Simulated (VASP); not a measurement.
# SiO2 in VASP: further runs

SiO2 is run at these levels: PBE, HSE06; tasks: single point.

Everything below comes from runs of VASP 6.6.1. Logs are shortened: lines on timing, memory, paths and dates and some standing lists are left out, and cuts for length are marked.

### 1 The cell of the first run

The structure is orthorhombic, space group Pnnm (No. 58). Conventional cell: a = 4.177 Å, b = 4.261 Å, c = 2.665 Å, α = 90.00°, β = 90.00°, γ = 90.00°. Within 2.3 Å of Si (site symmetry 2/m) lie 6 O at 1.76 to 1.83 Å. Within 2.4 Å of O (site symmetry m) lie 3 Si at 1.76 to 1.83 Å and 1 O at 2.31 Å.

### 2 Single point, PBE (uniaxial x strain +2.0%)

The input, INCAR:

```
  PREC = Accurate
  ENCUT = 520
  EDIFF = 1E-7
  ISMEAR = 0
  SIGMA = 0.01
  LREAL = False
  LASPH = True
  NELM = 80
  ALGO = Normal
  ISIF = 2
  LWAVE = False
  LCHARG = True
  GGA = PE
  LELF = True
  LVHAR = True
  NBANDS = 25
  LUSENCCL = False
```

The input, KPOINTS:

```
regular mesh
0
Gamma
  4 4 6
```

The input, POSCAR:

```
SiO2
1.0
    4.2608460000      0.0000000000      0.0000000000
    0.0000000000      4.1773000000      0.0000000000
    0.0000000000      0.0000000000      2.6652000000
Si O
2 4
Direct
    0.0000000000      0.0000000000      0.0000000000
    0.5000000000      0.5000000000      0.5000000000
    0.3105936155      0.3023795066      0.0000000000
    0.1894063845      0.8023795066      0.5000000000
    0.6894063845      0.6976204934      0.0000000000
    0.8105936155      0.1976204934      0.5000000000
```

Potentials or basis: VASP PAW PBE potentials, release 64 (Si, O).

Run with:

```console
$ cat potpaw_PBE.64/Si/POTCAR potpaw_PBE.64/O/POTCAR > POTCAR
$ mpirun -np 1 vasp_std > vasp.out
```

OUTCAR:

```text
PREC = Accurate
   ENCUT = 520
   EDIFF = 1E-7
   ISMEAR = 0
   LREAL = False
   LASPH = True
   NELM = 80
   ISIF = 2
   GGA = PE

 ion  position               nearest neighbor table
   1  0.000  0.000  0.000-   4 1.76   6 1.76   4 1.76   6 1.76   5 1.83   3 1.83
   2  0.500  0.500  0.500-   3 1.76   5 1.76   3 1.76   5 1.76   4 1.83   6 1.83
   3  0.311  0.302  0.000-   2 1.76   2 1.76   1 1.83
   4  0.189  0.802  0.500-   1 1.76   1 1.76   2 1.83
   5  0.689  0.698  0.000-   2 1.76   2 1.76   1 1.83
   6  0.811  0.198  0.500-   1 1.76   1 1.76   2 1.83

  LATTYP: Found a simple orthorhombic cell.
 ALAT       =     2.6652000000
 B/A-ratio  =     1.5673495422
 C/A-ratio  =     1.5986965331

  Lattice vectors:

 A1 = (   0.0000000000,   0.0000000000,  -2.6652000000)
 A2 = (   0.0000000000,   4.1773000000,   0.0000000000)
 A3 = (   4.2608460000,   0.0000000000,   0.0000000000)

Analysis of symmetry for initial positions (statically):
=====================================================================
 Subroutine PRICEL returns:
 Original cell was already a primitive cell.

 Routine SETGRP: Setting up the symmetry group for a
 simple orthorhombic supercell.

 Subroutine GETGRP returns: Found  8 space group operations
 (whereof  4 operations were pure point group operations)
 out of a pool of  8 trial point group operations.

The static configuration has the point symmetry C_2h.
 The point group associated with its full space group is D_2h.

Analysis of symmetry for dynamics (positions and initial velocities):
=====================================================================
 Subroutine PRICEL returns:
 Original cell was already a primitive cell.

 Routine SETGRP: Setting up the symmetry group for a
 simple orthorhombic supercell.

 Subroutine GETGRP returns: Found  8 space group operations
 (whereof  4 operations were pure point group operations)
 out of a pool of  8 trial point group operations.

The dynamic configuration has the point symmetry C_2h.
 The point group associated with its full space group is D_2h.

 Subroutine INISYM returns: Found  8 space group operations
 (whereof  4 operations are pure point group operations),
 and found     1 'primitive' translations

----------------------------------------------------------------------------------------

                                     Primitive cell

  volume of cell :      47.4374

  direct lattice vectors                    reciprocal lattice vectors
     4.260846000  0.000000000  0.000000000     0.234695176  0.000000000  0.000000000
     0.000000000  4.177300000  0.000000000     0.000000000  0.239389079  0.000000000
     0.000000000  0.000000000  2.665200000     0.000000000  0.000000000  0.375206363

  length of vectors
     4.260846000  4.177300000  2.665200000     0.234695176  0.239389079  0.375206363

  position of ions in fractional coordinates (direct lattice)
     0.000000000  0.000000000  0.000000000
     0.500000000  0.500000000  0.500000000
     0.310593615  0.302379507  0.000000000
     0.189406385  0.802379507  0.500000000
     0.689406385  0.697620493  0.000000000
     0.810593615  0.197620493  0.500000000

  ion indices of the primitive-cell ions
   primitive index   ion index
                 1           1
                 2           2
                 3           3
                 4           4
                 5           5
                 6           6

----------------------------------------------------------------------------------------

 KPOINTS: regular mesh

Automatic generation of k-mesh.
 Grid dimensions read from file:
 generate k-points for:    4    4    6

 Generating k-lattice:

  Cartesian coordinates                     Fractional coordinates (reciprocal lattice)
     0.058673794  0.000000000  0.000000000     0.250000000  0.000000000  0.000000000
     0.000000000  0.059847270  0.000000000     0.000000000  0.250000000  0.000000000
     0.000000000  0.000000000  0.062534394     0.000000000  0.000000000  0.166666667

  Length of vectors
     0.058673794  0.059847270  0.062534394

  Shift w.r.t. Gamma in fractional coordinates (k-lattice)
     0.000000000  0.000000000  0.000000000

 Subroutine IBZKPT returns following result:
 ===========================================

 Found     36 irreducible k-points:

 Following reciprocal coordinates:
            Coordinates               Weight
  0.000000  0.000000  0.000000      1.000000
  0.250000  0.000000  0.000000      2.000000
  0.500000  0.000000  0.000000      1.000000
  0.000000  0.250000  0.000000      2.000000
  0.250000  0.250000  0.000000      4.000000
  0.500000  0.250000  0.000000      2.000000
[... 16 lines left out ...]
  0.250000  0.250000  0.333333      8.000000
  0.500000  0.250000  0.333333      4.000000
 [... further k-points ...]
   k-points           NKPTS =     36   k-points in BZ     NKDIM =     36   number of bands    NBANDS=     25
   number of dos      NEDOS =    301   number of ions     NIONS =      6
   total plane-waves  NPLWV =  20480
   dimension x,y,z NGX =    32 NGY =   32 NGZ =   20
   dimension x,y,z NGXF=    64 NGYF=   64 NGZF=   40
   ions per type =               2   4
   NGX,Y,Z   is equivalent  to a cutoff of  12.49, 12.74, 12.48 a.u.
   NGXF,Y,Z  is equivalent  to a cutoff of  24.97, 25.47, 24.95 a.u.
 SYSTEM =  unknown system
   PREC   = accura    normal or accurate (medium, high low for compatibility)
   ISTART =      0    job   : 0-new  1-cont  2-samecut
   ICHARG =      2    charge: 1-file 2-atom 10-const
   ISPIN  =      1    spin polarized calculation?
   LNONCOLLINEAR =      F non collinear calculations
   LSORBIT =      F    spin-orbit coupling
   LASPH  =      T    aspherical Exc in radial PAW
   ENCUT  =  520.0 eV  38.22 Ry    6.18 a.u.   7.92  7.77  4.96*2*pi/ulx,y,z
   NELM   =     80;   NELMIN=  2; NELMDL= -5     # of ELM steps
   EDIFF  = 0.1E-06   stopping-criterion for ELM
   LREAL  =      F    real-space projection
   EDIFFG = 0.1E-05   stopping-criterion for IOM
   NSW    =      0    number of steps for IOM
   IBRION =     -1    ionic relax: 0-MD 1-quasi-New 2-CG
   NFREE  =      0    steps in history (QN), initial steepest desc. (CG)
   ISIF   =      2    stress and relaxation
   ISYM   =      2    0-nonsym 1-usesym 2-fastsym
   POTIM  = 0.5000    time-step for ionic-motion
   TEBEG  =    0.0;   TEEND  =   0.0 temperature during run
   PSTRESS=    0.0 pullay stress
   NELECT =      32.0000    total number of electrons
   NUPDOWN=      -1.0000    fix difference up-down
   EMIN   =  10.00;   EMAX   =-10.00  energy-range for DOS
   EFERMI =   0.00;   METHOD = LEGACY
   ISMEAR =     0;   SIGMA  =   0.01  broadening in eV -4-tet -1-fermi 0-gaus
   EFERMI_NEDOS =   21; number of points for ismear=-14 and -15
   IALGO  =     38    algorithm
   IMIX   =      4    mixing-type and parameters
     AMIX     =   0.40;   BMIX     =  1.00
     AMIX_MAG =   1.60;   BMIX_MAG =  1.00
  volume/ion in A,a.u.               =       7.91        53.35
  Fermi-wavevector in a.u.,A,eV,Ry     =   1.435768  2.713209 28.047470  2.061431
  Thomas-Fermi vector in A             =   2.555031
   LORBIT       =      0    0 simple, 1 ext, 2 COOP (PROOUT), +10 PAW based schemes
   GGA     = PE    functional components
   LHFCALC =     F    Hartree Fock is set to
   AEXX    =    0.0000 exact exchange contribution
   IVDW    =     0    specifies the selected vdW correction
   LEPSILON=     F    determine dielectric tensor
   LRPA    =     F    only Hartree local field effects (RPA)
 non-spin polarized calculation
 Gauss-broadening in eV      SIGMA  =   0.01
  energy-cutoff  :      520.00
  volume of cell :       47.44
 maximum number of plane-waves:      1296
 NGX is ok and might be reduce to    32
   NGX = 15   NGY = 15   NGZ =  9

 number of electron      31.9999980 magnetization

 Free energy of the ion-electron system (eV)
  ---------------------------------------------------
  ext. energy  EPLUGINS =         0.00000000
  ---------------------------------------------------
  free energy    TOTEN  =       -46.29066272 eV

  energy without entropy =      -46.29066272  energy(sigma->0) =      -46.29066272

 E-fermi :   8.0028     XC(G=0): -12.1701

 val. band max:        7.9511309583   @ k =   0.0000   0.0000   0.0000
 cond. band min:      13.2935397301   @ k =   0.0000   0.0000   0.0000
 fundamental gap:      5.3424087718
 Fermi energy:         8.0027764350

 k-point     1 :       0.0000    0.0000    0.0000
  band No.  band energies     occupation
      1     -14.4263      2.00000
      2     -10.9469      2.00000
      3     -10.8470      2.00000
      4     -10.7220      2.00000
      5      -2.7653      2.00000
      6       1.5425      2.00000
[... 17 lines left out ...]
     24      21.9524      0.00000
     25      23.4141      0.00000

 k-point     2 :       0.2500    0.0000    0.0000
  band No.  band energies     occupation
      1     -14.1177      2.00000
      2     -12.0159      2.00000
      3     -10.6996      2.00000
      4     -10.2617      2.00000
      5      -2.3437      2.00000
      6       0.3611      2.00000
[... 17 lines left out ...]
     24      21.2174      0.00000
     25      23.0175      0.00000

 k-point     3 :       0.5000    0.0000    0.0000
  band No.  band energies     occupation
      1     -13.2476      2.00000
      2     -13.2476      2.00000
      3     -10.3772      2.00000
      4     -10.3772      2.00000
      5      -1.2185      2.00000
      6      -1.2185      2.00000
[... 552 lines left out ...]
 k-point    23 :       0.2500    0.2500    0.3333
  band No.  band energies     occupation
      1     -12.5800      2.00000
      2     -11.4427      2.00000
      3     -10.4353      2.00000
      4     -10.2328      2.00000
      5      -1.8122      2.00000
      6      -0.7072      2.00000
[... 17 lines left out ...]
     24      21.7698      0.00000
     25      21.9393      0.00000

 k-point    24 :       0.5000    0.2500    0.3333
  band No.  band energies     occupation
      1     -12.0084      2.00000
      2     -12.0084      2.00000
      3     -10.3654      2.00000
      4     -10.3654      2.00000
      5      -1.4949      2.00000
      6      -1.4949      2.00000
[... 17 lines left out ...]
     24      21.7772      0.00000
     25      22.2236      0.00000

 [... further k-points ...]

------------------------ aborting loop because EDIFF is reached ----------------------------------------

  FORCE on cell =-STRESS in cart. coord.  units (eV):
  Direction    XX          YY          ZZ          XY          YZ          ZX
  --------------------------------------------------------------------------------------
  -------------------------------------------------------------------------------------
  Total        0.5207717      1.8143820      2.5935089      0.0000000      0.0000000      0.0000000
  in kB       17.5888185     61.2798952     87.5945372      0.0000000      0.0000000      0.0000000
  external PRESSURE =      55.4877503 kB  Pullay stress =       0.0000000 kB

 VOLUME and BASIS-vectors are now :
 -----------------------------------------------------------------------------
  energy-cutoff  :      520.00
  volume of cell :       47.44
      direct lattice vectors                 reciprocal lattice vectors
     4.260846000  0.000000000  0.000000000     0.234695176  0.000000000  0.000000000
     0.000000000  4.177300000  0.000000000     0.000000000  0.239389079  0.000000000
     0.000000000  0.000000000  2.665200000     0.000000000  0.000000000  0.375206363

 POSITION                                       TOTAL-FORCE (eV/Angst)
 -----------------------------------------------------------------------------------
      0.00000      0.00000      0.00000         0.000000      0.000000      0.000000
      2.13042      2.08865      1.33260         0.000000      0.000000      0.000000
      1.32339      1.26313      0.00000        -0.014261     -0.014064      0.000000
      0.80703      3.35178      1.33260         0.014261     -0.014064      0.000000
      2.93745      2.91417      0.00000         0.014261      0.014064      0.000000
      3.45381      0.82552      1.33260        -0.014261      0.014064      0.000000
 -----------------------------------------------------------------------------------
    total drift:                                0.000000     -0.000000     -0.000000

  FREE ENERGIE OF THE ION-ELECTRON SYSTEM (eV)
  ---------------------------------------------------
  free  energy   TOTEN  =       -46.2906627194 eV

  energy  without entropy=      -46.2906627194  energy(sigma->0) =      -46.29066272
```

Wall time 24 s (1 × NVIDIA H100 80GB with 1 thread of AMD EPYC 7R13 (Zen 3), shared host); peak memory 1.2 GiB.

What came out:

```yaml
Free_energy: -46.2907 eV
Pressure: 5.5 GPa
Largest_force: 0.020 eV/Å
Band_gap_on_the_k_mesh: 5.34 eV
```

Forces in eV/Å, atoms in the order of the input:
```
Si   0.000  0.000  0.000
Si   0.000  0.000  0.000
O   -0.014 -0.014  0.000
O    0.014 -0.014  0.000
O    0.014  0.014  0.000
O   -0.014  0.014  0.000
```

Caveat: the cell differs from its parent crystal (uniaxial x strain +2.0%); the stress differs along the axes, from 2 to 9 GPa.

### 3 Single point, HSE06 (strain -2.0%)

The input, POSCAR:

```
SiO2
1.0
    4.0937540000      0.0000000000      0.0000000000
    0.0000000000      4.0937540000      0.0000000000
    0.0000000000      0.0000000000      2.6118960000
Si O
2 4
Direct
    0.0000000000      0.0000000000      0.0000000000
    0.5000000000      0.5000000000      0.5000000000
    0.3036227860      0.3036227860      0.0000000000
    0.1963772140      0.8036227860      0.5000000000
    0.6963772140      0.6963772140      0.0000000000
    0.8036227860      0.1963772140      0.5000000000
```

The input, INCAR.step1:

```
PREC = Accurate
ENCUT = 520
EDIFF = 1E-5
ISMEAR = 0
SIGMA = 0.01
LREAL = F
LASPH = T
NELM = 100
ALGO = Normal
ISIF = 2
LWAVE = T
LCHARG = F
GGA = PE
NBANDS = 25
LUSENCCL = F
```

The input, INCAR.step2:

```
PREC = Accurate
ENCUT = 520
EDIFF = 1E-6
ISMEAR = 0
SIGMA = 0.01
LREAL = F
LASPH = T
NELM = 100
ALGO = Normal
ISIF = 2
LWAVE = F
LCHARG = F
GGA = PE
LHFCALC = T
HFSCREEN = 0.2079
PRECFOCK = Fast
ISTART = 1
NBANDS = 25
LUSENCCL = F
```

The input, KPOINTS:

```
Automatic mesh
0
Gamma
  4 4 6
```

Potentials or basis: VASP PAW PBE potentials, release 64 (Si, O).

Run with:

```console
$ cat potpaw_PBE.64/Si/POTCAR potpaw_PBE.64/O/POTCAR > POTCAR
$ cp INCAR.step1 INCAR
$ mpirun -np 1 vasp_std > vasp.out
$ cp INCAR.step2 INCAR
$ mpirun -np 1 vasp_std > vasp.out
```

It took 5.9 min on 1 × NVIDIA H100 80GB with 1 thread of AMD EPYC 7R13 (Zen 3), shared host; peak memory 1.2 GiB.

It converged, with:

* Free energy: -57.1117 eV
* Pressure: 21.7 GPa
* Largest force: 0.116 eV/Å
* Band gap on the k mesh: 8.83 eV

Forces in eV/Å, atoms in the order of the input:
```
Si   0.000  0.000  0.000
Si   0.000  0.000  0.000
O    0.082  0.082  0.000
O   -0.082  0.082  0.000
O   -0.082 -0.082  0.000
O    0.082 -0.082  0.000
```

Stress tensor (GPa, compression positive):
```
19.72  0.00  0.00
 0.00 19.72  0.00
 0.00  0.00 25.72
```

Levels at points of the mesh, in eV from the valence-band top:
```
           k point  band 14  band 15  band 16  band 17  band 18  band 19
(0.00, 0.00, 0.00)    -0.91    -0.91     0.00     8.83     9.02    11.10
(0.50, 0.00, 0.00)    -2.72    -1.14    -1.14    10.77    10.77    11.73
(0.50, 0.50, 0.00)    -3.00    -2.69    -2.69    10.45    10.45    12.93
(0.00, 0.00, 0.50)    -3.63    -3.07    -3.07    12.22    12.22    15.60
(0.50, 0.00, 0.50)    -2.47    -2.04    -2.04    11.53    11.53    12.77
(0.50, 0.50, 0.50)    -1.88    -1.85    -1.85     9.94     9.94    13.75
```

Caveat: the cell differs from its parent crystal (strain -2.0%); the stress differs along the axes, from 20 to 26 GPa; the PAW data sets were made with another functional, which shifts forces and pressure a little.

### 4 Single point, HSE06 (strain +1.5%)

The input, POSCAR:

```
SiO2
1.0
    4.2399595000      0.0000000000      0.0000000000
    0.0000000000      4.2399595000      0.0000000000
    0.0000000000      0.0000000000      2.7051780000
Si O
2 4
Direct
    0.0000000000      0.0000000000      0.0000000000
    0.5000000000      0.5000000000      0.5000000000
    0.3070901299      0.3070901299      0.0000000000
    0.1929098701      0.8070901299      0.5000000000
    0.6929098701      0.6929098701      0.0000000000
    0.8070901299      0.1929098701      0.5000000000
```

The input, INCAR.step1:

```
SYSTEM = SiO2
  ALGO = Normal
  EDIFF = 1E-5
  ENCUT = 520
  GGA = PE
  ISIF = 2
  ISMEAR = 0
  LASPH = .TRUE.
  LREAL = .FALSE.
  LUSENCCL = .FALSE.
  LWAVE = .TRUE.
  NBANDS = 25
  NELM = 80
  PREC = Accurate
  SIGMA = 0.01
```

The input, INCAR.step2:

```
SYSTEM = SiO2
  ALGO = Normal
  EDIFF = 1E-6
  ENCUT = 520
  GGA = PE
  HFSCREEN = 0.2079
  ISIF = 2
  ISMEAR = 0
  ISTART = 1
  LASPH = .TRUE.
  LCHARG = .TRUE.
  LELF = .TRUE.
  LHFCALC = .TRUE.
  LREAL = .FALSE.
  LUSENCCL = .FALSE.
  LVHAR = .TRUE.
  LWAVE = .FALSE.
  NBANDS = 25
  NELM = 80
  PREC = Accurate
  PRECFOCK = Fast
  SIGMA = 0.01
```

The input, KPOINTS:

```
k-points
0
G
  4 4 6
  0 0 0
```

Run with:

```console
$ cat potpaw_PBE.64/Si/POTCAR potpaw_PBE.64/O/POTCAR > POTCAR
$ cp INCAR.step1 INCAR
$ mpirun -np 1 vasp_std > vasp.out
$ cp INCAR.step2 INCAR
$ mpirun -np 1 vasp_std > vasp.out
```

It took 6.1 min on 1 × NVIDIA H100 80GB with 1 thread of AMD EPYC 7R13 (Zen 3), shared host; peak memory 1.2 GiB.

Results (log left out):

| Quantity | Value |
| --- | --- |
| Free energy | -57.2052 eV |
| Pressure | -13.7 GPa |
| Largest force | 0.134 eV/Å |
| Band gap on the k mesh | 6.94 eV |

Forces in eV/Å, atoms in the order of the input:
```
Si   0.000  0.000  0.000
Si   0.000  0.000  0.000
O    0.095  0.095  0.000
O   -0.095  0.095  0.000
O   -0.095 -0.095  0.000
O    0.095 -0.095  0.000
```

Stress tensor (GPa, compression positive):
```
-12.21   0.00   0.00
  0.00 -12.21   0.00
  0.00   0.00 -16.62
```

Levels at points of the mesh, in eV from the valence-band top:
| k point | band 13 | band 14 | band 15 | band 16 | band 17 | band 18 | band 19 | band 20 |
| --- | --- | --- | --- | --- | --- | --- | --- | --- |
| (0.00, 0.00, 0.00) | -2.41 | -0.77 | -0.77 | 0.00 | 6.94 | 8.53 | 10.25 | 10.25 |
| (0.50, 0.00, 0.00) | -2.51 | -2.51 | -1.04 | -1.04 | 9.32 | 9.32 | 10.87 | 10.87 |
| (0.50, 0.50, 0.00) | -2.55 | -2.55 | -2.27 | -2.27 | 9.04 | 9.04 | 11.84 | 11.84 |
| (0.00, 0.00, 0.50) | -3.01 | -3.01 | -2.69 | -2.69 | 10.83 | 10.83 | 14.55 | 14.55 |
| (0.50, 0.00, 0.50) | -2.16 | -2.16 | -1.74 | -1.74 | 10.58 | 10.58 | 11.57 | 11.57 |
| (0.50, 0.50, 0.50) | -1.75 | -1.75 | -1.55 | -1.55 | 8.86 | 8.86 | 12.81 | 12.81 |

Caveat: the cell differs from its parent crystal (strain +1.5%); the cell stands under tension; the PAW data sets were made with another functional, which shifts forces and pressure a little.

(Part 1 of 2 ends here.)
